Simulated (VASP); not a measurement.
# Tl2CuAgTe4: formation energy of a point defect, part 2 of 4

Wanted: what a point defect costs in Tl2CuAgTe4 and how the lattice relaxes round it. The cell takes the structure of TlAgTe2 from the COD database, with elements swapped. The cell is invented: it takes the structure of COD entry 1509558, TlAgTe2 (space group 119 there), with some of its atoms replaced by other elements, volume scaled by an estimate. It may not be a known or stable phase.

VASP 6.6.1, plane waves and PAW; the level of theory is named at each step.

Still holding for the runs below: The k-mesh is coarse for a metal.

So far. Step 2 (The host at zero pressure): The run ended after 19 ionic steps, 0.649 eV below its first step, once forces and stress met EDIFFG = -0.02.

**3. The supercell without the defect**

Level of this step: PBE, no spin polarisation; plane waves and PAW (Tl, Te, Ag, Cu); invented cell (VASP).

System of this step: Tl2CuAgTe4. The cell holds 72 atoms: 18 Tl, 36 Te, 9 Ag and 9 Cu. Cell: a = 10.979 Å, b = 10.979 Å, c = 17.360 Å, α = 90.0°, β = 90.0°, γ = 90.0°. It derives from Tl2CuAgTe4. It takes the structure of COD entry 1509558, TlAgTe2 (space group 119 there), with some of its atoms replaced by other elements, volume scaled by an estimate.

The same cell, mesh and cutoff without the defect give the energy to subtract and, in a gapped host, the band edges to count from, so that most errors cancel.

INCAR

```
SYSTEM = Tl2CuAgTe4
PREC = Normal
ENCUT = 300
EDIFF = 1E-05
NELM = 120
ISMEAR = 1
SIGMA = 0.2
LREAL = Auto
ALGO = Fast
GGA = PE
LORBIT = 11
LWAVE = .FALSE.
LCHARG = .FALSE.
```

POSCAR

```
Tl2CuAgTe4
1.0
   10.9791211833      0.0000000000      0.0000000000
    0.0000000000     10.9791211833      0.0000000000
    0.0000000000      0.0000000000     17.3597428588
Tl Te Ag Cu
18 36 9 9
Direct
    0.0000000000      0.1666666667      0.2418778056
    0.0000000000      0.5000000000      0.2418778056
    0.0000000000      0.8333333333      0.2418778056
    0.3333333333      0.1666666667      0.2418778056
    0.3333333333      0.5000000000      0.2418778056
    0.3333333333      0.8333333333      0.2418778056
    0.6666666667      0.1666666667      0.2418778056
    0.6666666667      0.5000000000      0.2418778056
    0.6666666667      0.8333333333      0.2418778056
    0.1666666667      0.0000000000      0.7581221944
    0.1666666667      0.3333333333      0.7581221944
    0.1666666667      0.6666666667      0.7581221944
    0.5000000000      0.0000000000      0.7581221944
    0.5000000000      0.3333333333      0.7581221944
    0.5000000000      0.6666666667      0.7581221944
    0.8333333333      0.0000000000      0.7581221944
    0.8333333333      0.3333333333      0.7581221944
    0.8333333333      0.6666666667      0.7581221944
    0.0000000000      0.1666666667      0.6225750350
    0.0000000000      0.5000000000      0.6225750350
    0.0000000000      0.8333333333      0.6225750350
    0.3333333333      0.1666666667      0.6225750350
    0.3333333333      0.5000000000      0.6225750350
    0.3333333333      0.8333333333      0.6225750350
    0.6666666667      0.1666666667      0.6225750350
    0.6666666667      0.5000000000      0.6225750350
    0.6666666667      0.8333333333      0.6225750350
    0.1666666667      0.0000000000      0.1046210701
    0.1666666667      0.3333333333      0.1046210701
    0.1666666667      0.6666666667      0.1046210701
    0.5000000000      0.0000000000      0.1046210701
    0.5000000000      0.3333333333      0.1046210701
    0.5000000000      0.6666666667      0.1046210701
    0.8333333333      0.0000000000      0.1046210701
    0.8333333333      0.3333333333      0.1046210701
    0.8333333333      0.6666666667      0.1046210701
    0.0000000000      0.1666666667      0.8953789299
    0.0000000000      0.5000000000      0.8953789299
    0.0000000000      0.8333333333      0.8953789299
    0.3333333333      0.1666666667      0.8953789299
    0.3333333333      0.5000000000      0.8953789299
    0.3333333333      0.8333333333      0.8953789299
    0.6666666667      0.1666666667      0.8953789299
    0.6666666667      0.5000000000      0.8953789299
    0.6666666667      0.8333333333      0.8953789299
    0.1666666667      0.0000000000      0.3774249650
    0.1666666667      0.3333333333      0.3774249650
    0.1666666667      0.6666666667      0.3774249650
    0.5000000000      0.0000000000      0.3774249650
    0.5000000000      0.3333333333      0.3774249650
    0.5000000000      0.6666666667      0.3774249650
    0.8333333333      0.0000000000      0.3774249650
    0.8333333333      0.3333333333      0.3774249650
    0.8333333333      0.6666666667      0.3774249650
    0.0000000000      0.0000000000      0.5000000000
    0.0000000000      0.3333333333      0.5000000000
    0.0000000000      0.6666666667      0.5000000000
    0.3333333333      0.0000000000      0.5000000000
    0.3333333333      0.3333333333      0.5000000000
    0.3333333333      0.6666666667      0.5000000000
    0.6666666667      0.0000000000      0.5000000000
    0.6666666667      0.3333333333      0.5000000000
    0.6666666667      0.6666666667      0.5000000000
    0.1666666667      0.1666666667      0.0000000000
    0.1666666667      0.5000000000      0.0000000000
    0.1666666667      0.8333333333      0.0000000000
    0.5000000000      0.1666666667      0.0000000000
    0.5000000000      0.5000000000      0.0000000000
    0.5000000000      0.8333333333      0.0000000000
    0.8333333333      0.1666666667      0.0000000000
    0.8333333333      0.5000000000      0.0000000000
    0.8333333333      0.8333333333      0.0000000000
```

KPOINTS

```
Automatic mesh
0
Monkhorst-Pack
3 3 2
0 0 0
```

Potentials, in the order of the species: Tl, Te, Ag and Cu (PBE family, release 64).

Started as:

```bash
$ export OMP_NUM_THREADS=8
$ mpirun -np 1 vasp_std
```

Output:

```text
[banner, memory and clock lines left out]
running    1 mpi-ranks, on    1 nodes
 distrk:  each k-point on    1 cores,    1 groups
 distr:  one band on    1 cores,    1 groups
 Offloading initialized ...    1 GPUs detected
 POSCAR found type information on POSCAR TlTeAgCu
 POSCAR found :  4 types and      72 ions
 LDA part: xc-table for (Slater+PW92), standard interpolation
 POSCAR, INCAR and KPOINTS ok, starting setup
 FFT: planning ... GRIDC
 FFT: planning ... GRID_SOFT
 FFT: planning ... GRID
 WAVECAR not read
 entering main loop
       N       E                     dE             d eps       ncg     rms          rms(c)
DAV:   1     0.303223928282E+04    0.30322E+04   -0.11619E+05  1680   0.933E+02
DAV:   2     0.183113862825E+03   -0.28491E+04   -0.26610E+04  1960   0.248E+02
DAV:   3    -0.203787978738E+03   -0.38690E+03   -0.36596E+03  2224   0.112E+02
DAV:   4    -0.228056458878E+03   -0.24268E+02   -0.23608E+02  2624   0.332E+01
DAV:   5    -0.228829264429E+03   -0.77281E+00   -0.76684E+00  2600   0.518E+00    0.489E+01
RMM:   6    -0.271078954101E+03   -0.42250E+02   -0.54716E+02  2292   0.645E+01    0.420E+01
RMM:   7    -0.219761871258E+03    0.51317E+02   -0.16585E+02  1795   0.441E+01    0.208E+01
RMM:   8    -0.215506013398E+03    0.42559E+01   -0.20607E+01  1768   0.146E+01    0.128E+01
RMM:   9    -0.225882066157E+03   -0.10376E+02   -0.44633E+01  2216   0.117E+01    0.405E+01
RMM:  10    -0.216927596739E+03    0.89545E+01   -0.63245E+01  2254   0.226E+01    0.107E+01
RMM:  11    -0.214754134081E+03    0.21735E+01   -0.44972E+00  1786   0.765E+00    0.442E+00
RMM:  12    -0.214622428762E+03    0.13171E+00   -0.92818E-01  1921   0.123E+00    0.304E+00
RMM:  13    -0.214476048499E+03    0.14638E+00   -0.34153E-01  2069   0.103E+00    0.122E+00
RMM:  14    -0.214467157891E+03    0.88906E-02   -0.22197E-01  2321   0.687E-01    0.288E-01
RMM:  15    -0.214483384076E+03   -0.16226E-01   -0.82031E-02  2364   0.467E-01    0.856E-01
RMM:  16    -0.214469081108E+03    0.14303E-01   -0.22006E-02  2016   0.436E-01    0.285E-01
RMM:  17    -0.214472446694E+03   -0.33656E-02   -0.60328E-03  2229   0.114E-01    0.464E-01
RMM:  18    -0.214468604396E+03    0.38423E-02   -0.95226E-03  2258   0.113E-01    0.202E-01
RMM:  19    -0.214468337166E+03    0.26723E-03   -0.10883E-03  2173   0.735E-02    0.135E-01
RMM:  20    -0.214468333876E+03    0.32898E-05   -0.41980E-04  1986   0.239E-02    0.116E-01
RMM:  21    -0.214468193519E+03    0.14036E-03   -0.40652E-04  2024   0.509E-02    0.483E-02
RMM:  22    -0.214468191632E+03    0.18872E-05   -0.12702E-04  1781   0.145E-02    0.269E-02
RMM:  23    -0.214468196883E+03   -0.52508E-05   -0.33634E-05  1346   0.143E-02
   1 F= -.21446820E+03 E0= -.21447900E+03  d E =0.324011E-01
```

The job ended after 60 s (1 × NVIDIA H100 80GB HBM3, 81559 MiB with 1 MPI rank of AMD EPYC 7R13 (Zen 3), shared host; peak memory 2.2 GiB).

OUTCAR, selected parts (step 3):

```text
  LATTYP: Found a simple tetragonal cell.
 ALAT       =    10.9791211833
 C/A-ratio  =     1.5811596000

The static configuration has the point symmetry D_2d.

 Found      3 irreducible k-points:

   k-points           NKPTS =      3   k-points in BZ     NKDIM =      3   number of bands    NBANDS=    280

   dimension x,y,z NGX =    48 NGY =   48 NGZ =   80
   dimension x,y,z NGXF=    96 NGYF=   96 NGZF=  160

   ENCUT  =  300.0 eV  22.05 Ry    4.70 a.u.  15.51 15.51 24.52*2*pi/ulx,y,z

   NELECT =     468.0000    total number of electrons

 E-fermi :   5.1717

 k-point     1 :       0.0000    0.0000    0.2500
  band No.  band energies     occupation
    ...
    226       4.6107      2.00053
    227       4.6107      2.00053
    228       4.8535      2.04694
    229       5.0053      1.99563
    230       5.0053      1.99563
    231       5.2436      0.43301
    232       5.2436      0.43301
    233       5.8027     -0.00008
    234       5.8027     -0.00008
    235       5.8160     -0.00005
    ...

 k-point     2 :       0.3333    0.0000    0.2500
  band No.  band energies     occupation
    ...
    231       5.0928      1.61355
    232       5.0928      1.61355
    233       5.1155      1.45589
    234       5.1789      0.93912
    235       5.1789      0.93912
    236       5.3371      0.00668
    237       5.3648     -0.04224
    238       5.4150     -0.07089
    239       5.4393     -0.06754
    240       5.4393     -0.06754
    ...

  Total        5.2043879      5.2043879      4.4508535      0.0000000      0.0000000      0.0000000
  in kB        3.9847565      3.9847565      3.4078105      0.0000000      0.0000000      0.0000000
  external PRESSURE =       3.7924412 kB  Pullay stress =       0.0000000 kB

  energy-cutoff  :      300.00
  volume of cell :     2092.56
      direct lattice vectors                 reciprocal lattice vectors
    10.979121183  0.000000000  0.000000000     0.091081971  0.000000000  0.000000000
     0.000000000 10.979121183  0.000000000     0.000000000  0.091081971  0.000000000
     0.000000000  0.000000000 17.359742859     0.000000000  0.000000000  0.057604540

 POSITION                                       TOTAL-FORCE (eV/Angst)
 -----------------------------------------------------------------------------------
      0.00000      1.82985      4.19894        -0.000000      0.000000     -0.031172
      0.00000      5.48956      4.19894        -0.000000     -0.000000     -0.031172
      0.00000      9.14927      4.19894        -0.000000     -0.000000     -0.031172
      3.65971      1.82985      4.19894        -0.000000     -0.000000     -0.031172
      3.65971      5.48956      4.19894        -0.000000     -0.000000     -0.031172
      3.65971      9.14927      4.19894        -0.000000     -0.000000     -0.031172
      7.31941      1.82985      4.19894        -0.000000      0.000000     -0.031172
      7.31941      5.48956      4.19894        -0.000000     -0.000000     -0.031172
      7.31941      9.14927      4.19894        -0.000000     -0.000000     -0.031172
      1.82985      0.00000     13.16081         0.000000     -0.000000      0.031172
      1.82985      3.65971     13.16081        -0.000000      0.000000      0.031172
      1.82985      7.31941     13.16081        -0.000000     -0.000000      0.031172
      5.48956      0.00000     13.16081        -0.000000     -0.000000      0.031172
      5.48956      3.65971     13.16081        -0.000000      0.000000      0.031172
      5.48956      7.31941     13.16081        -0.000000     -0.000000      0.031172
      9.14927      0.00000     13.16081        -0.000000     -0.000000      0.031172
      9.14927      3.65971     13.16081        -0.000000      0.000000      0.031172
      9.14927      7.31941     13.16081        -0.000000     -0.000000      0.031172
      0.00000      1.82985     10.80774        -0.000000      0.000000     -0.181238
      0.00000      5.48956     10.80774        -0.000000      0.000000     -0.181238
      0.00000      9.14927     10.80774        -0.000000      0.000000     -0.181238
      3.65971      1.82985     10.80774        -0.000000      0.000000     -0.181238
      3.65971      5.48956     10.80774        -0.000000     -0.000000     -0.181238
      3.65971      9.14927     10.80774        -0.000000     -0.000000     -0.181238
      7.31941      1.82985     10.80774         0.000000     -0.000000     -0.181238
      7.31941      5.48956     10.80774         0.000000     -0.000000     -0.181238
      7.31941      9.14927     10.80774         0.000000      0.000000     -0.181238
      1.82985      0.00000      1.81619        -0.000000     -0.000000     -0.228806
      1.82985      3.65971      1.81619         0.000000      0.000000     -0.228806
      1.82985      7.31941      1.81619         0.000000     -0.000000     -0.228806
      5.48956      0.00000      1.81619        -0.000000     -0.000000     -0.228806
      5.48956      3.65971      1.81619        -0.000000      0.000000     -0.228806
      5.48956      7.31941      1.81619        -0.000000     -0.000000     -0.228806
      9.14927      0.00000      1.81619        -0.000000     -0.000000     -0.228806
      9.14927      3.65971      1.81619        -0.000000     -0.000000     -0.228806
      9.14927      7.31941      1.81619        -0.000000     -0.000000     -0.228806
      0.00000      1.82985     15.54355        -0.000000      0.000000      0.228806
      0.00000      5.48956     15.54355        -0.000000      0.000000      0.228806
[...]
-----------------------------------------------------------------------------------
    total drift:                                0.000000     -0.000000      0.000000

  FREE ENERGIE OF THE ION-ELECTRON SYSTEM (eV)
  ---------------------------------------------------
  free  energy   TOTEN  =      -214.4681968825 eV

  energy  without entropy=     -214.5005979798  energy(sigma->0) =     -214.47899725

 total charge
# of ion       s       p       d       tot
------------------------------------------
    1        1.718   0.425   0.078   2.221
    2        1.718   0.425   0.078   2.221
    3        1.718   0.425   0.078   2.221
    4        1.718   0.425   0.078   2.221
    5        1.718   0.425   0.078   2.221
    6        1.718   0.425   0.078   2.221
    7        1.718   0.425   0.078   2.221
    8        1.718   0.425   0.078   2.221
    9        1.718   0.425   0.078   2.221
   10        1.718   0.425   0.078   2.221
   11        1.718   0.425   0.078   2.221
   12        1.718   0.425   0.078   2.221
   13        1.718   0.425   0.078   2.221
   14        1.718   0.425   0.078   2.221
   15        1.718   0.425   0.078   2.221
   16        1.718   0.425   0.078   2.221
   17        1.718   0.425   0.078   2.221
   18        1.718   0.425   0.078   2.221
   19        1.403   1.869   0.028   3.301
   20        1.403   1.869   0.028   3.301
   21        1.403   1.869   0.028   3.301
   22        1.403   1.869   0.028   3.301
   23        1.403   1.869   0.028   3.301
   24        1.403   1.869   0.028   3.301
   25        1.403   1.869   0.028   3.301
   26        1.403   1.869   0.028   3.301
   27        1.403   1.869   0.028   3.301
   28        1.394   1.903   0.034   3.331
   29        1.394   1.903   0.034   3.331
   30        1.394   1.903   0.034   3.331
   31        1.394   1.903   0.034   3.331
   32        1.394   1.903   0.034   3.331
   33        1.394   1.903   0.034   3.331
   34        1.394   1.903   0.034   3.331
   35        1.394   1.903   0.034   3.331
   36        1.394   1.903   0.034   3.331
   37        1.394   1.903   0.034   3.331
[...]
--------------------------------------------------
tot         88.257  80.723 168.032 337.012

[... 1 part as in an earlier step ...]

[... 4 further parts left out ...]
```

Numbers from this step:

| Item | Value |
| --- | --- |
| electronic cycles | 23 |
| electrons | 468 |
| free energy (TOTEN) | -214.4682 eV |
| energy at zero smearing | -214.4790 eV |
| Fermi energy | 5.172 eV |

Force (size) by element, in eV/Å:

| element | atoms | mean | spread (r.m.s.) | least | largest |
| --- | --- | --- | --- | --- | --- |
| Tl | 18 | 0.031 | 0.000 | 0.031 | 0.031 |
| Te | 36 | 0.205 | 0.024 | 0.181 | 0.229 |
| Ag | 9 | 0.000 | 0.000 | 0.000 | 0.000 |
| Cu | 9 | 0.000 | 0.000 | 0.000 | 0.000 |

The atoms with the largest values:

| atom | x, y, z (Å) | force (eV/Å) |
| --- | --- | --- |
| Te32 | 5.49, 3.66, 1.82 | 0.000, 0.000, -0.229 |
| Te31 | 5.49, 0.00, 1.82 | 0.000, 0.000, -0.229 |
| Te30 | 1.83, 7.32, 1.82 | 0.000, 0.000, -0.229 |
| Te28 | 1.83, 0.00, 1.82 | 0.000, 0.000, -0.229 |
| Te29 | 1.83, 3.66, 1.82 | 0.000, 0.000, -0.229 |
| Te43 | 7.32, 1.83, 15.54 | 0.000, 0.000, 0.229 |
| Te42 | 3.66, 9.15, 15.54 | 0.000, 0.000, 0.229 |
| Te41 | 3.66, 5.49, 15.54 | 0.000, 0.000, 0.229 |

At this mesh and cutoff the unrelaxed perfect cell keeps forces of up to 0.23 eV/Å, which the defect cells can relax away, so the formation energies come out somewhat too low.

The host is treated as a metal, as its relaxation found a gap under 0.3 eV or none, and only the neutral defect is run.

(Part 2 of 4 ends here.)

[Lines on the potential files, build, host, timing and source positions are cut from VASP's logs without a mark.]

[Logs are printed without paths, hosts, clocks, repeated set-up lines and the standing remarks that a program may print on its own settings, such as how far it seeks lower states.]

[Hosts, paths, dates, database ids (printed as entryN), source tags and the programs' standing remarks are cut or masked in the printed files.]

[In band tables of VASP the shares of atoms and orbitals are scaled to a sum of 1 inside the atoms' spheres.]

[Runs that stopped without an error message from VASP are left out.]
